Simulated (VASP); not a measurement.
# YPO4 (I4_1/amd) in VASP: single point with LDA

Aim: the single point of YPO4 with LDA.

Program: VASP 6.6.1. These are calculated values, not measurements. Logs are shortened: lines on timing, memory, paths and dates and some standing lists are left out, and cuts for length are marked.

### Step 1. The cell of the first run

It takes space group I4_1/amd (No. 141, tetragonal). Conventional cell: a = 6.812 Å, b = 6.812 Å, c = 5.961 Å, α = 90.00°, β = 90.00°, γ = 90.00°. Y (site symmetry -4m2) has 8 O at 2.27 to 2.35 Å and 2 P at 2.98 Å within 3.0 Å. P (site symmetry -4m2) has 4 O at 1.54 Å within 2.0 Å. Within 2.0 Å of O (site symmetry m) lie 1 P at 1.54 Å.

### Step 2. Single point, LDA

INCAR

```
ALGO = Normal
EDIFF = 1E-6
ENCUT = 520
ISIF = 2
ISMEAR = 0
LASPH = True
LCHARG = False
LREAL = Auto
LWAVE = False
NBANDS = 190
NELM = 100
PREC = Accurate
SIGMA = 0.01
```

KPOINTS

```
k-points
0
Gamma
  1 1 1
```

POSCAR

```
YPO4
1.0
    0.0000000000      6.8120032100      5.9613202100
    6.8120032100      0.0000000000      5.9613202100
    6.8120032100      6.8120032100      0.0000000000
Y P O
8 8 32
Direct
    0.0000000000      0.0000000000      0.0000000000
    0.2500000000      0.2500000000      0.2500000000
    0.5000000000      0.5000000000      0.5000000000
    0.7500000000      0.7500000000      0.7500000000
    0.1250000000      0.6250000000      0.8750000000
    0.3750000000      0.8750000000      0.1250000000
    0.6250000000      0.1250000000      0.3750000000
    0.8750000000      0.3750000000      0.6250000000
    0.1250000000      0.6250000000      0.3750000000
    0.3750000000      0.8750000000      0.6250000000
    0.6250000000      0.1250000000      0.8750000000
    0.8750000000      0.3750000000      0.1250000000
    0.0000000000      0.0000000000      0.5000000000
    0.2500000000      0.2500000000      0.7500000000
    0.5000000000      0.5000000000      0.0000000000
    0.7500000000      0.7500000000      0.2500000000
    0.0813577116      0.2575353443      0.7424646557
    0.3313577116      0.5075353443      0.9924646557
    0.5813577116      0.7575353443      0.2424646557
    0.8313577116      0.0075353443      0.4924646557
    0.2063577116      0.8825353443      0.7936422884
    0.4563577116      0.1325353443      0.0436422884
    0.7063577116      0.3825353443      0.2936422884
    0.9563577116      0.6325353443      0.5436422884
    0.1325353443      0.4563577116      0.3674646557
    0.3825353443      0.7063577116      0.6174646557
    0.6325353443      0.9563577116      0.8674646557
    0.8825353443      0.2063577116      0.1174646557
    0.0075353443      0.8313577116      0.6686422884
    0.2575353443      0.0813577116      0.9186422884
    0.5075353443      0.3313577116      0.1686422884
    0.7575353443      0.5813577116      0.4186422884
    0.1686422884      0.9924646557      0.3313577116
    0.4186422884      0.2424646557      0.5813577116
    0.6686422884      0.4924646557      0.8313577116
    0.9186422884      0.7424646557      0.0813577116
    0.0436422884      0.3674646557      0.1325353443
    0.2936422884      0.6174646557      0.3825353443
    0.5436422884      0.8674646557      0.6325353443
    0.7936422884      0.1174646557      0.8825353443
    0.1174646557      0.7936422884      0.2063577116
    0.3674646557      0.0436422884      0.4563577116
    0.6174646557      0.2936422884      0.7063577116
    0.8674646557      0.5436422884      0.9563577116
    0.2424646557      0.4186422884      0.7575353443
    0.4924646557      0.6686422884      0.0075353443
    0.7424646557      0.9186422884      0.2575353443
    0.9924646557      0.1686422884      0.5075353443
```

Potentials or basis: VASP PAW LDA potentials, release 64 (Y_sv, P, O).

Run with:

```bash
$ cat potpaw_LDA.64/Y_sv/POTCAR potpaw_LDA.64/P/POTCAR potpaw_LDA.64/O/POTCAR > POTCAR
$ mpirun -np 1 vasp_gam > vasp.out
```

OUTCAR:

```text
EDIFF = 1E-6
   ENCUT = 520
   ISIF = 2
   ISMEAR = 0
   LASPH = True
   LREAL = Auto
   NELM = 100
   PREC = Accurate

 ion  position               nearest neighbor table
   1  0.000  0.000  0.000-  21 2.27  28 2.27  40 2.27  41 2.27  36 2.35  17 2.35  30 2.35  47 2.35
                            14 2.98  16 2.98   7 3.72   8 3.72   5 3.72   6 3.72
   2  0.250  0.250  0.250-  22 2.27  25 2.27  37 2.27  42 2.27  33 2.35  18 2.35  31 2.35  48 2.35
                            13 2.98  15 2.98   7 3.72   8 3.72   5 3.72   6 3.72
   3  0.500  0.500  0.500-  23 2.27  26 2.27  38 2.27  43 2.27  34 2.35  19 2.35  32 2.35  45 2.35
                            14 2.98  16 2.98   7 3.72   8 3.72   5 3.72   6 3.72
   4  0.750  0.750  0.750-  24 2.27  27 2.27  39 2.27  44 2.27  35 2.35  20 2.35  29 2.35  46 2.35
                            13 2.98  15 2.98   7 3.72   8 3.72   5 3.72   6 3.72
   5  0.125  0.625  0.875-  18 2.27  29 2.27  36 2.27  45 2.27  26 2.35  37 2.35  44 2.35  21 2.35
                            10 2.98  12 2.98   3 3.72   4 3.72   1 3.72   2 3.72
   6  0.375  0.875  0.125-  19 2.27  30 2.27  33 2.27  46 2.27  27 2.35  38 2.35  41 2.35  22 2.35
                             9 2.98  11 2.98   3 3.72   4 3.72   1 3.72   2 3.72
   7  0.625  0.125  0.375-  20 2.27  31 2.27  34 2.27  47 2.27  28 2.35  39 2.35  42 2.35  23 2.35
                            10 2.98  12 2.98   3 3.72   4 3.72   1 3.72   2 3.72
   8  0.875  0.375  0.625-  17 2.27  32 2.27  35 2.27  48 2.27  25 2.35  40 2.35  43 2.35  24 2.35
                             9 2.98  11 2.98   3 3.72   4 3.72   1 3.72   2 3.72
   9  0.125  0.625  0.375-  24 1.54  25 1.54  38 1.54  41 1.54   6 2.98   8 2.98
[... 46 lines left out ...]
 A1 = (   0.0000000000,  -6.8120032100,  -5.9613202100)
 A2 = (   0.0000000000,   6.8120032100,  -5.9613202100)
 A3 = (   6.8120032100,   0.0000000000,   5.9613202100)

Analysis of symmetry for initial positions (statically):
=====================================================================
 Subroutine PRICEL returns following result:

  LATTYP: Found a body centered tetragonal cell.
 ALAT       =     6.8120032100
 C/A-ratio  =     0.8751199943

  Lattice vectors:

 A1 = (   3.4060016050,   3.4060016050,  -2.9806601050)
 A2 = (  -3.4060016050,  -3.4060016050,  -2.9806601050)
 A3 = (  -3.4060016050,   3.4060016050,   2.9806601050)

   4 primitive cells build up your supercell.

 Routine SETGRP: Setting up the symmetry group for a
 body centered tetragonal supercell.

 Subroutine GETGRP returns: Found 16 space group operations
 (whereof  8 operations were pure point group operations)
 out of a pool of 16 trial point group operations.

The static configuration has the point symmetry D_2d.
 The point group associated with its full space group is D_4h.

[... 131 lines left out ...]
   NELECT =     320.0000    total number of electrons
   NUPDOWN=      -1.0000    fix difference up-down
   EMIN   =  10.00;   EMAX   =-10.00  energy-range for DOS
   EFERMI =   0.00;   METHOD = LEGACY
   ISMEAR =     0;   SIGMA  =   0.01  broadening in eV -4-tet -1-fermi 0-gaus
   EFERMI_NEDOS =   21; number of points for ismear=-14 and -15
   IALGO  =     38    algorithm
   IMIX   =      4    mixing-type and parameters
     AMIX     =   0.40;   BMIX     =  1.00
     AMIX_MAG =   1.60;   BMIX_MAG =  1.00
  volume/ion in A,a.u.               =      11.53        77.78
  Fermi-wavevector in a.u.,A,eV,Ry     =   1.364010  2.577605 25.313943  1.860522
  Thomas-Fermi vector in A             =   2.490363
   LORBIT       =      0    0 simple, 1 ext, 2 COOP (PROOUT), +10 PAW based schemes
   GGA     = CA    functional components
   LHFCALC =     F    Hartree Fock is set to
   AEXX    =    0.0000 exact exchange contribution
   IVDW    =     0    specifies the selected vdW correction
   LEPSILON=     F    determine dielectric tensor
   LRPA    =     F    only Hartree local field effects (RPA)
 non-spin polarized calculation
 Gauss-broadening in eV      SIGMA  =   0.01
  energy-cutoff  :      520.00
  volume of cell :      553.25
 maximum number of plane-waves:      7448
 NGX is ok and might be reduce to    70
   NGX = 33   NGY = 33   NGZ = 35

 number of electron     320.0000001 magnetization

 Free energy of the ion-electron system (eV)
  ---------------------------------------------------
  ext. energy  EPLUGINS =         0.00000000
  ---------------------------------------------------
  free energy    TOTEN  =      -439.08614205 eV

  energy without entropy =     -439.08614205  energy(sigma->0) =     -439.08614205

 E-fermi :   2.3710     XC(G=0): -11.1849

 val. band max:        2.2921860783   @ k =   0.0000   0.0000   0.0000
 cond. band min:       8.5009429402   @ k =   0.0000   0.0000   0.0000
 fundamental gap:      6.2087568619
 Fermi energy:         2.3709573390

 k-point     1 :       0.0000    0.0000    0.0000
  band No.  band energies     occupation
      1     -36.9563      2.00000
      2     -36.9332      2.00000
      3     -36.9332      2.00000
      4     -36.9331      2.00000
      5     -36.9331      2.00000
      6     -36.9331      2.00000
[... 164 lines left out ...]
    171       9.6894      0.00000
    172       9.6894      0.00000
 [bands above 172 left out]

------------------------ aborting loop because EDIFF is reached ----------------------------------------

  FORCE on cell =-STRESS in cart. coord.  units (eV):
  Direction    XX          YY          ZZ          XY          YZ          ZX
  --------------------------------------------------------------------------------------
  -------------------------------------------------------------------------------------
  Total       -2.8410378     -2.8410378     -0.8015053      0.0000000     -0.0000000      0.0000000
  in kB       -8.2274539     -8.2274539     -2.3211053      0.0000000     -0.0000000      0.0000000
  external PRESSURE =      -6.2586711 kB  Pullay stress =       0.0000000 kB

 VOLUME and BASIS-vectors are now :
 -----------------------------------------------------------------------------
  energy-cutoff  :      520.00
  volume of cell :      553.25
      direct lattice vectors                 reciprocal lattice vectors
     0.000000000  6.812003210  5.961320210    -0.073399848  0.073399848  0.083874038
     6.812003210  0.000000000  5.961320210     0.073399848 -0.073399848  0.083874038
     6.812003210  6.812003210  0.000000000     0.073399848  0.073399848 -0.083874038

 POSITION                                       TOTAL-FORCE (eV/Angst)
 -----------------------------------------------------------------------------------
      0.00000      0.00000      0.00000        -0.000000     -0.000000      0.000000
      3.40600      3.40600      2.98066        -0.000000     -0.000000      0.000000
      6.81200      6.81200      5.96132        -0.000000     -0.000000      0.000000
     10.21800     10.21800      8.94198        -0.000000     -0.000000      0.000000
     10.21800      6.81200      4.47099        -0.000000     -0.000000      0.000000
      6.81200      3.40600      7.45165        -0.000000     -0.000000      0.000000
[... 40 lines left out ...]
      8.01213      6.81200      9.90239        -0.065230     -0.000000     -0.059405
      4.60612     10.21800      6.92173        -0.065230     -0.000000     -0.059405
 -----------------------------------------------------------------------------------
    total drift:                               -0.000283      0.000283      0.000000

  FREE ENERGIE OF THE ION-ELECTRON SYSTEM (eV)
  ---------------------------------------------------
  free  energy   TOTEN  =      -439.0861420451 eV

  energy  without entropy=     -439.0861420451  energy(sigma->0) =     -439.08614205
```

OSZICAR:

```text
N       E                     dE             d eps       ncg     rms          rms(c)
DAV:   1     0.352515050557E+04    0.35252E+04   -0.20052E+05   380   0.178E+03
DAV:   2    -0.182430033692E+03   -0.37076E+04   -0.36010E+04   466   0.473E+02
DAV:   3    -0.477411209646E+03   -0.29498E+03   -0.29369E+03   440   0.136E+02
DAV:   4    -0.494477923390E+03   -0.17067E+02   -0.17045E+02   568   0.246E+01
DAV:   5    -0.495246997540E+03   -0.76907E+00   -0.76891E+00   536   0.518E+00    0.117E+02
DAV:   6    -0.439270736660E+03    0.55976E+02   -0.26507E+02   448   0.370E+01    0.983E+01
DAV:   7    -0.439553583659E+03   -0.28285E+00   -0.21236E+01   496   0.982E+00    0.519E+01
DAV:   8    -0.439171096772E+03    0.38249E+00   -0.29581E+00   464   0.422E+00    0.111E+01
DAV:   9    -0.439087666088E+03    0.83431E-01   -0.85775E-01   464   0.199E+00    0.122E+00
DAV:  10    -0.439086389767E+03    0.12763E-02   -0.90028E-02   480   0.774E-01    0.511E-01
DAV:  11    -0.439086328162E+03    0.61605E-04   -0.98066E-03   464   0.220E-01    0.300E-01
DAV:  12    -0.439086174885E+03    0.15328E-03   -0.47806E-04   552   0.541E-02    0.794E-02
DAV:  13    -0.439086138133E+03    0.36751E-04   -0.24411E-04   480   0.434E-02    0.451E-02
DAV:  14    -0.439086142179E+03   -0.40452E-05   -0.38995E-05   472   0.153E-02    0.162E-02
DAV:  15    -0.439086142045E+03    0.13354E-06   -0.31367E-06   352   0.432E-03
   1 F= -.43908614E+03 E0= -.43908614E+03  d E =-.636556E-29
```

Run time: 6.8 min. Hardware: 1 thread of AMD EPYC, shared host; peak memory 0.48 GiB.

What came out:

```
Free energy            : -439.0861 eV
Pressure               : -0.6 GPa
Largest force          : 0.088 eV/Å
Band gap on the k mesh : 6.21 eV
```

Forces in eV/Å, atoms in the order of the input:
```
Y    0.000  0.000  0.000
Y    0.000  0.000  0.000
Y    0.000  0.000  0.000
Y    0.000  0.000  0.000
Y    0.000  0.000  0.000
Y    0.000  0.000  0.000
Y    0.000  0.000  0.000
Y    0.000  0.000  0.000
P    0.000  0.000  0.000
P    0.000  0.000  0.000
P    0.000  0.000  0.000
P    0.000  0.000  0.000
P    0.000  0.000  0.000
P    0.000  0.000  0.000
P    0.000  0.000  0.000
P    0.000  0.000  0.000
O    0.000  0.065  0.059
O    0.000  0.065  0.059
O    0.000  0.065  0.059
O    0.000  0.065  0.059
O   -0.065  0.000  0.059
O   -0.065  0.000  0.059
O   -0.065  0.000  0.059
O   -0.065  0.000  0.059
O    0.065  0.000  0.059
O    0.065  0.000  0.059
O    0.065  0.000  0.059
O    0.065  0.000  0.059
O    0.000 -0.065  0.059
O    0.000 -0.065  0.059
O    0.000 -0.065  0.059
O    0.000 -0.065  0.059
O    0.065  0.000 -0.059
O    0.065  0.000 -0.059
O    0.065  0.000 -0.059
O    0.065  0.000 -0.059
O    0.000 -0.065 -0.059
O    0.000 -0.065 -0.059
O    0.000 -0.065 -0.059
O    0.000 -0.065 -0.059
O    0.000  0.065 -0.059
O    0.000  0.065 -0.059
O    0.000  0.065 -0.059
O    0.000  0.065 -0.059
O   -0.065  0.000 -0.059
O   -0.065  0.000 -0.059
O   -0.065  0.000 -0.059
O   -0.065  0.000 -0.059
```

Caveat: the k points lie up to 0.84 Å⁻¹ apart; an odd mesh through Γ misses points on the zone boundary, where band edges can lie.
